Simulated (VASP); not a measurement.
# InAg (Pm-3m) in VASP: further runs

The runs below take InAg through single point, with r2SCAN.

All numbers are computed with VASP 6.6.1; they aren't measurements. Logs are shortened: lines on timing, memory, paths and dates and some standing lists are left out, and cuts for length are marked.

**1. Starting point**

Symmetry: Pm-3m, No. 221, cubic system. Conventional cell: a = 3.406 Å, b = 3.406 Å, c = 3.406 Å, α = 90.00°, β = 90.00°, γ = 90.00°. Around In (site symmetry m-3m) lie 8 Ag at 2.95 Å. Ag (site symmetry m-3m) is surrounded by 8 In at 2.95 Å.

The cell comes from a database or a generator and needn't be the stable form of this composition.

**2. Single point, r2SCAN**

The input, POSCAR:

```
InAg
1.0
    3.4060524156      0.0000000000      0.0000000000
    0.0000000000      3.4060524156      0.0000000000
    0.0000000000      0.0000000000      3.4060524156
In Ag
1 1
Direct
    0.5000000000      0.5000000000      0.5000000000
    0.0000000000      0.0000000000      0.0000000000
```

The input, INCAR.step1:

```
SYSTEM = InAg
PREC = Accurate
ENCUT = 520
ISMEAR = -1
SIGMA = 0.15
LREAL = .FALSE.
LASPH = .TRUE.
NELM = 100
NBANDS = 19
GGA = PE
ALGO = Normal
EDIFF = 1E-4
LWAVE = .TRUE.
LCHARG = .FALSE.
```

The input, INCAR.step2:

```
SYSTEM = InAg
PREC = Accurate
ENCUT = 520
EDIFF = 1E-7
ISMEAR = -1
SIGMA = 0.15
LREAL = .FALSE.
LASPH = .TRUE.
NELM = 100
ALGO = Normal
ISIF = 2
LWAVE = .FALSE.
LCHARG = .TRUE.
METAGGA = R2SCAN
LMIXTAU = .TRUE.
LELF = .TRUE.
LVHAR = .TRUE.
NBANDS = 19
ISTART = 1
```

The input, KPOINTS:

```
Automatic mesh
0
G
  8 8 8
  0 0 0
```

Potentials or basis: VASP PAW PBE potentials, release 64 (In_d, Ag).

The run is started by

```
$ cat potpaw_PBE.64/In_d/POTCAR potpaw_PBE.64/Ag/POTCAR > POTCAR
$ cp INCAR.step1 INCAR
$ mpirun -np 1 vasp_std > vasp.out
$ cp INCAR.step2 INCAR
$ mpirun -np 1 vasp_std > vasp.out
```

OUTCAR:

```text
SYSTEM = InAg
   PREC = Accurate
   ENCUT = 520
   EDIFF = 1E-7
   ISMEAR = -1
   LREAL = .FALSE.
   LASPH = .TRUE.
   NELM = 100
   ISIF = 2
   METAGGA = R2SCAN
   ISTART = 1

 ion  position               nearest neighbor table
   1  0.500  0.500  0.500-   2 2.95   2 2.95   2 2.95   2 2.95   2 2.95   2 2.95   2 2.95   2 2.95

   2  0.000  0.000  0.000-   1 2.95   1 2.95   1 2.95   1 2.95   1 2.95   1 2.95   1 2.95   1 2.95

  LATTYP: Found a simple cubic cell.
 ALAT       =     3.4060524156

  Lattice vectors:

 A1 = (   3.4060524156,   0.0000000000,   0.0000000000)
 A2 = (   0.0000000000,   3.4060524156,   0.0000000000)
 A3 = (   0.0000000000,   0.0000000000,   3.4060524156)

Analysis of symmetry for initial positions (statically):
=====================================================================
 Subroutine PRICEL returns:
 Original cell was already a primitive cell.

 Routine SETGRP: Setting up the symmetry group for a
 simple cubic supercell.

 Subroutine GETGRP returns: Found 48 space group operations
 (whereof 48 operations were pure point group operations)
 out of a pool of 48 trial point group operations.

The static configuration has the point symmetry O_h .

Analysis of symmetry for dynamics (positions and initial velocities):
=====================================================================
 Subroutine PRICEL returns:
 Original cell was already a primitive cell.

 Routine SETGRP: Setting up the symmetry group for a
 simple cubic supercell.

 Subroutine GETGRP returns: Found 48 space group operations
 (whereof 48 operations were pure point group operations)
 out of a pool of 48 trial point group operations.

The dynamic configuration has the point symmetry O_h .

 Subroutine INISYM returns: Found 48 space group operations
 (whereof 48 operations are pure point group operations),
 and found     1 'primitive' translations

----------------------------------------------------------------------------------------

                                     Primitive cell

  volume of cell :      39.5143

  direct lattice vectors                    reciprocal lattice vectors
     3.406052416  0.000000000  0.000000000     0.293595012  0.000000000  0.000000000
     0.000000000  3.406052416  0.000000000     0.000000000  0.293595012  0.000000000
     0.000000000  0.000000000  3.406052416     0.000000000  0.000000000  0.293595012

  length of vectors
     3.406052416  3.406052416  3.406052416     0.293595012  0.293595012  0.293595012

  position of ions in fractional coordinates (direct lattice)
     0.500000000  0.500000000  0.500000000
     0.000000000  0.000000000  0.000000000

  ion indices of the primitive-cell ions
   primitive index   ion index
                 1           1
                 2           2

----------------------------------------------------------------------------------------

 KPOINTS: Automatic mesh

Automatic generation of k-mesh.
 Grid dimensions read from file:
 generate k-points for:    8    8    8

 Generating k-lattice:

  Cartesian coordinates                     Fractional coordinates (reciprocal lattice)
     0.036699377  0.000000000  0.000000000     0.125000000  0.000000000  0.000000000
     0.000000000  0.036699377  0.000000000     0.000000000  0.125000000  0.000000000
     0.000000000  0.000000000  0.036699377     0.000000000  0.000000000  0.125000000

  Length of vectors
     0.036699377  0.036699377  0.036699377

  Shift w.r.t. Gamma in fractional coordinates (k-lattice)
     0.000000000  0.000000000  0.000000000

 Subroutine IBZKPT returns following result:
 ===========================================

 Found     35 irreducible k-points:

 Following reciprocal coordinates:
            Coordinates               Weight
  0.000000  0.000000  0.000000      1.000000
  0.125000  0.000000  0.000000      6.000000
  0.250000  0.000000  0.000000      6.000000
  0.375000  0.000000  0.000000      6.000000
  0.500000  0.000000  0.000000      3.000000
  0.125000  0.125000  0.000000     12.000000
[... 16 lines left out ...]
  0.375000  0.375000  0.125000     24.000000
  0.500000  0.375000  0.125000     24.000000
 [... further k-points ...]
   k-points           NKPTS =     35   k-points in BZ     NKDIM =     35   number of bands    NBANDS=     19
   number of dos      NEDOS =    301   number of ions     NIONS =      2
   total plane-waves  NPLWV =  21952
   dimension x,y,z NGX =    28 NGY =   28 NGZ =   28
   dimension x,y,z NGXF=    56 NGYF=   56 NGZF=   56
   ions per type =               1   1
   NGX,Y,Z   is equivalent  to a cutoff of  13.67, 13.67, 13.67 a.u.
   NGXF,Y,Z  is equivalent  to a cutoff of  27.33, 27.33, 27.33 a.u.
 SYSTEM =  InAg
   PREC   = accura    normal or accurate (medium, high low for compatibility)
   ISTART =      1    job   : 0-new  1-cont  2-samecut
   ICHARG =      0    charge: 1-file 2-atom 10-const
   ISPIN  =      1    spin polarized calculation?
   LNONCOLLINEAR =      F non collinear calculations
   LSORBIT =      F    spin-orbit coupling
   LASPH  =      T    aspherical Exc in radial PAW
   ENCUT  =  520.0 eV  38.22 Ry    6.18 a.u.   6.33  6.33  6.33*2*pi/ulx,y,z
   NELM   =    100;   NELMIN=  2; NELMDL=  0     # of ELM steps
   EDIFF  = 0.1E-06   stopping-criterion for ELM
   LREAL  =      F    real-space projection
   EDIFFG = 0.1E-05   stopping-criterion for IOM
   NSW    =      0    number of steps for IOM
   IBRION =     -1    ionic relax: 0-MD 1-quasi-New 2-CG
   NFREE  =      0    steps in history (QN), initial steepest desc. (CG)
   ISIF   =      2    stress and relaxation
   ISYM   =      2    0-nonsym 1-usesym 2-fastsym
   POTIM  = 0.5000    time-step for ionic-motion
   TEBEG  =    0.0;   TEEND  =   0.0 temperature during run
   PSTRESS=    0.0 pullay stress
   NELECT =      24.0000    total number of electrons
   NUPDOWN=      -1.0000    fix difference up-down
   EMIN   =  10.00;   EMAX   =-10.00  energy-range for DOS
   EFERMI =   0.00;   METHOD = LEGACY
   ISMEAR =    -1;   SIGMA  =   0.15  broadening in eV -4-tet -1-fermi 0-gaus
   EFERMI_NEDOS =   21; number of points for ismear=-14 and -15
   IALGO  =     38    algorithm
   IMIX   =      4    mixing-type and parameters
     AMIX     =   0.40;   BMIX     =  1.00
     AMIX_MAG =   1.60;   BMIX_MAG =  1.00
  volume/ion in A,a.u.               =      19.76       133.33
  Fermi-wavevector in a.u.,A,eV,Ry     =   1.386417  2.619948 26.152472  1.922152
  Thomas-Fermi vector in A             =   2.510735
   LORBIT       =      0    0 simple, 1 ext, 2 COOP (PROOUT), +10 PAW based schemes
   METAGGA = R2SCAN    functional components
   LHFCALC =     F    Hartree Fock is set to
   AEXX    =    0.0000 exact exchange contribution
   IVDW    =     0    specifies the selected vdW correction
   LEPSILON=     F    determine dielectric tensor
   LRPA    =     F    only Hartree local field effects (RPA)
 non-spin polarized calculation
  energy-cutoff  :      520.00
  volume of cell :       39.51
 maximum number of plane-waves:      1080
 NGX is ok and might be reduce to    28
   NGX = 13   NGY = 13   NGZ = 13

 number of electron      23.9999995 magnetization

 Free energy of the ion-electron system (eV)
  ---------------------------------------------------
  ext. energy  EPLUGINS =         0.00000000
  ---------------------------------------------------
  free energy    TOTEN  =       -43.82179743 eV

  energy without entropy =      -43.76842430  energy(sigma->0) =      -43.79511086

 E-fermi :   9.3477     XC(G=0): -12.4379

 val. band max:        9.2993223512   @ k =   0.3750   0.3750   0.2500
 cond. band min:       9.4791162751   @ k =   0.2500   0.2500   0.1250
 fundamental gap:      0.1797939239
 Fermi energy:         9.3477443673

 k-point     1 :       0.0000    0.0000    0.0000
  band No.  band energies     occupation
      1      -6.3537      2.00000
      2      -6.3537      2.00000
      3      -6.0515      2.00000
      4      -6.0515      2.00000
      5      -6.0515      2.00000
      6      -1.0640      2.00000
[... 11 lines left out ...]
     18      25.0885      0.00000
     19      25.0885      0.00000

 k-point     2 :       0.1250    0.0000    0.0000
  band No.  band energies     occupation
      1      -6.3477      2.00000
      2      -6.3137      2.00000
      3      -6.0641      2.00000
      4      -6.0641      2.00000
      5      -6.0480      2.00000
      6      -0.8305      2.00000
[... 11 lines left out ...]
     18      24.1801      0.00000
     19      24.7349      0.00000

 k-point     3 :       0.2500    0.0000    0.0000
  band No.  band energies     occupation
      1      -6.3331      2.00000
      2      -6.2175      2.00000
      3      -6.0943      2.00000
      4      -6.0943      2.00000
      5      -6.0395      2.00000
      6      -0.1370      2.00000
[... 11 lines left out ...]
     18      22.7069      0.00000
     19      22.7324      0.00000

 k-point     4 :       0.3750    0.0000    0.0000
  band No.  band energies     occupation
      1      -6.3184      2.00000
      2      -6.1242      2.00000
      3      -6.1242      2.00000
      4      -6.1218      2.00000
      5      -6.0309      2.00000
      6       0.9734      2.00000
[... 11 lines left out ...]
     18      20.2653      0.00000
     19      20.7968      0.00000

 k-point     5 :       0.5000    0.0000    0.0000
  band No.  band energies     occupation
      1      -6.3123      2.00000
      2      -6.1365      2.00000
      3      -6.1365      2.00000
      4      -6.0824      2.00000
      5      -6.0274      2.00000
      6       2.2249      2.00000
[... 11 lines left out ...]
     18      18.8207      0.00000
     19      19.3420      0.00000
[... 334 lines left out ...]
      2      -6.2034      2.00000
      3      -6.1513      2.00000
      4      -6.1107      2.00000
      5      -6.0362      2.00000
      6       1.6551      2.00000
[... 11 lines left out ...]
     18      21.4735      0.00000
     19      24.0879      0.00000

 k-point    22 :       0.5000    0.2500    0.1250
  band No.  band energies     occupation
      1      -6.2319      2.00000
      2      -6.1997      2.00000
      3      -6.1664      2.00000
      4      -6.1105      2.00000
      5      -5.9966      2.00000
      6       2.1031      2.00000
[... 11 lines left out ...]
     18      22.1705      0.00000
     19      23.6227      0.00000

 k-point    23 :       0.3750    0.3750    0.1250
  band No.  band energies     occupation
      1      -6.2683      2.00000
      2      -6.1749      2.00000
      3      -6.1569      2.00000
      4      -6.1502      2.00000
      5      -5.9575      2.00000
      6       1.9722      2.00000
[... 11 lines left out ...]
     18      21.0792      0.00000
     19      24.5542      0.00000

 k-point    24 :       0.5000    0.3750    0.1250
  band No.  band energies     occupation
      1      -6.2912      2.00000
      2      -6.1710      2.00000
      3      -6.1669      2.00000
      4      -6.1547      2.00000
      5      -5.9204      2.00000
      6       2.0763      2.00000
[... 11 lines left out ...]
     18      20.7763      0.00000
     19      24.4779      0.00000

 [... further k-points ...]
[... 5 lines left out ...]
  --------------------------------------------------------------------------------------
  -------------------------------------------------------------------------------------
  Total        0.8473565      0.8473565      0.8473565     -0.0000000      0.0000000     -0.0000000
  in kB       34.3575960     34.3575960     34.3575960     -0.0000000      0.0000000     -0.0000000
  external PRESSURE =      34.3575960 kB  Pullay stress =       0.0000000 kB

 VOLUME and BASIS-vectors are now :
 -----------------------------------------------------------------------------
  energy-cutoff  :      520.00
  volume of cell :       39.51
      direct lattice vectors                 reciprocal lattice vectors
     3.406052416  0.000000000  0.000000000     0.293595012  0.000000000  0.000000000
     0.000000000  3.406052416  0.000000000     0.000000000  0.293595012  0.000000000
     0.000000000  0.000000000  3.406052416     0.000000000  0.000000000  0.293595012

 POSITION                                       TOTAL-FORCE (eV/Angst)
 -----------------------------------------------------------------------------------
      1.70303      1.70303      1.70303         0.000000      0.000000      0.000000
      0.00000      0.00000      0.00000         0.000000      0.000000      0.000000
 -----------------------------------------------------------------------------------
    total drift:                                0.000000      0.000000      0.000000

  FREE ENERGIE OF THE ION-ELECTRON SYSTEM (eV)
  ---------------------------------------------------
  free  energy   TOTEN  =       -43.8217974294 eV

  energy  without entropy=      -43.7684242989  energy(sigma->0) =      -43.79511086
```

Wall time 5 min (1 thread of AMD EPYC 7R13, shared host); peak memory 0.15 GiB.

What came out:

```
Free energy            : -43.8218 eV
Pressure               : 3.4 GPa
Band gap on the k mesh : none (metal or under the smearing width)
```

Caveat: the PAW data sets were made with another functional, which shifts forces and pressure a little.

**3. Single point, r2SCAN**

This run uses another cell than the first one, of 20.38 Å³/atom, 1.032 times its volume.

The input, POSCAR:

```
InAg
1.0
    3.4415346819      0.0000000000      0.0000000000
    0.0000000000      3.4415346819      0.0000000000
    0.0000000000      0.0000000000      3.4415346819
In Ag
1 1
Direct
    0.5000000000      0.5000000000      0.5000000000
    0.0000000000      0.0000000000      0.0000000000
```

The input, INCAR.step1:

```
SYSTEM = InAg
ALGO = Normal
EDIFF = 1E-4
ENCUT = 520
GGA = PE
ISMEAR = -1
LASPH = .TRUE.
LCHARG = .FALSE.
LREAL = .FALSE.
LWAVE = .TRUE.
NBANDS = 19
NELM = 80
PREC = Accurate
SIGMA = 0.15
```

The input, INCAR.step2:

```
SYSTEM = InAg
ALGO = Normal
EDIFF = 1E-7
ENCUT = 520
ISIF = 2
ISMEAR = -1
ISTART = 1
LASPH = .TRUE.
LCHARG = .TRUE.
LELF = .TRUE.
LMIXTAU = .TRUE.
LREAL = .FALSE.
LVHAR = .TRUE.
LWAVE = .FALSE.
METAGGA = R2SCAN
NBANDS = 19
NELM = 80
PREC = Accurate
SIGMA = 0.15
```

The input, KPOINTS:

```
k-points
0
G
  8 8 8
  0 0 0
```

Potentials or basis: VASP PAW PBE potentials, release 64 (In_d, Ag).

The run is started by

```
$ cat potpaw_PBE.64/In_d/POTCAR potpaw_PBE.64/Ag/POTCAR > POTCAR
$ cp INCAR.step1 INCAR
$ mpirun -np 1 vasp_std > vasp.out
$ cp INCAR.step2 INCAR
$ mpirun -np 1 vasp_std > vasp.out
```

OUTCAR:

```text
SYSTEM = InAg
   EDIFF = 1E-7
   ENCUT = 520
   ISIF = 2
   ISMEAR = -1
   ISTART = 1
   LASPH = .TRUE.
   LREAL = .FALSE.
   METAGGA = R2SCAN
   NELM = 80
   PREC = Accurate

 ion  position               nearest neighbor table
   1  0.500  0.500  0.500-   2 2.98   2 2.98   2 2.98   2 2.98   2 2.98   2 2.98   2 2.98   2 2.98

   2  0.000  0.000  0.000-   1 2.98   1 2.98   1 2.98   1 2.98   1 2.98   1 2.98   1 2.98   1 2.98

  LATTYP: Found a simple cubic cell.
 ALAT       =     3.4415346819

  Lattice vectors:

 A1 = (   3.4415346819,   0.0000000000,   0.0000000000)
 A2 = (   0.0000000000,   3.4415346819,   0.0000000000)
 A3 = (   0.0000000000,   0.0000000000,   3.4415346819)

Analysis of symmetry for initial positions (statically):
=====================================================================
 Subroutine PRICEL returns:
 Original cell was already a primitive cell.

 Routine SETGRP: Setting up the symmetry group for a
 simple cubic supercell.

 Subroutine GETGRP returns: Found 48 space group operations
 (whereof 48 operations were pure point group operations)
 out of a pool of 48 trial point group operations.

[... 156 lines left out ...]
  ext. energy  EPLUGINS =         0.00000000
  ---------------------------------------------------
  free energy    TOTEN  =       -43.83974190 eV

  energy without entropy =      -43.78457544  energy(sigma->0) =      -43.81215867

 E-fermi :   8.8809     XC(G=0): -12.2402

 val. band max:        8.7974922481   @ k =   0.3750   0.3750   0.2500
 cond. band min:       8.9935068150   @ k =   0.5000   0.3750   0.0000
 fundamental gap:      0.1960145669
 Fermi energy:         8.8809415296

 k-point     1 :       0.0000    0.0000    0.0000
  band No.  band energies     occupation
      1      -6.7073      2.00000
      2      -6.7073      2.00000
      3      -6.4323      2.00000
      4      -6.4323      2.00000
      5      -6.4323      2.00000
      6      -1.2311      2.00000
[... 505 lines left out ...]
      6       1.8251      2.00000
[... 11 lines left out ...]
     18      20.1643      0.00000
     19      23.7635      0.00000

 [... further k-points ...]
[... 5 lines left out ...]
  --------------------------------------------------------------------------------------
  -------------------------------------------------------------------------------------
  Total        0.2705540      0.2705540      0.2705540     -0.0000000     -0.0000000     -0.0000000
  in kB       10.6342816     10.6342816     10.6342816     -0.0000000     -0.0000000     -0.0000000
  external PRESSURE =      10.6342816 kB  Pullay stress =       0.0000000 kB

 VOLUME and BASIS-vectors are now :
 -----------------------------------------------------------------------------
  energy-cutoff  :      520.00
  volume of cell :       40.76
      direct lattice vectors                 reciprocal lattice vectors
     3.441534682  0.000000000  0.000000000     0.290568044  0.000000000  0.000000000
     0.000000000  3.441534682  0.000000000     0.000000000  0.290568044  0.000000000
     0.000000000  0.000000000  3.441534682     0.000000000  0.000000000  0.290568044

 POSITION                                       TOTAL-FORCE (eV/Angst)
 -----------------------------------------------------------------------------------
      1.72077      1.72077      1.72077         0.000000      0.000000      0.000000
      0.00000      0.00000      0.00000         0.000000      0.000000      0.000000
 -----------------------------------------------------------------------------------
    total drift:                                0.000000      0.000000      0.000000

  FREE ENERGIE OF THE ION-ELECTRON SYSTEM (eV)
  ---------------------------------------------------
  free  energy   TOTEN  =       -43.8397419014 eV

  energy  without entropy=      -43.7845754404  energy(sigma->0) =      -43.81215867
```

Wall time 4.9 min (1 thread of AMD EPYC 7R13, shared host); peak memory 0.15 GiB.

What came out:

* Free energy: -43.8397 eV
* Pressure: 1.1 GPa
* Band gap on the k mesh: none (metal or under the smearing width)

Levels at points of the mesh, in eV from the Fermi level:
```
           k point  band 9  band 10  band 11  band 12  band 13  band 14  band 15  band 16
(0.00, 0.00, 0.00)   -5.01    -5.01    -5.01     3.30     3.30     3.30     6.82     8.58
(0.50, 0.00, 0.00)   -5.53    -5.53    -5.05    -3.76     7.62     7.62     9.03     9.03
(0.50, 0.50, 0.00)   -5.24    -4.68    -2.76    -2.76    -1.22     0.39     8.32    10.55
(0.50, 0.50, 0.50)   -4.66    -4.66    -1.05     2.27     2.27     2.27     2.67     2.67
```

Caveat: the PAW data sets were made with another functional, which shifts forces and pressure a little.

(Part 1 of 2 ends here.)
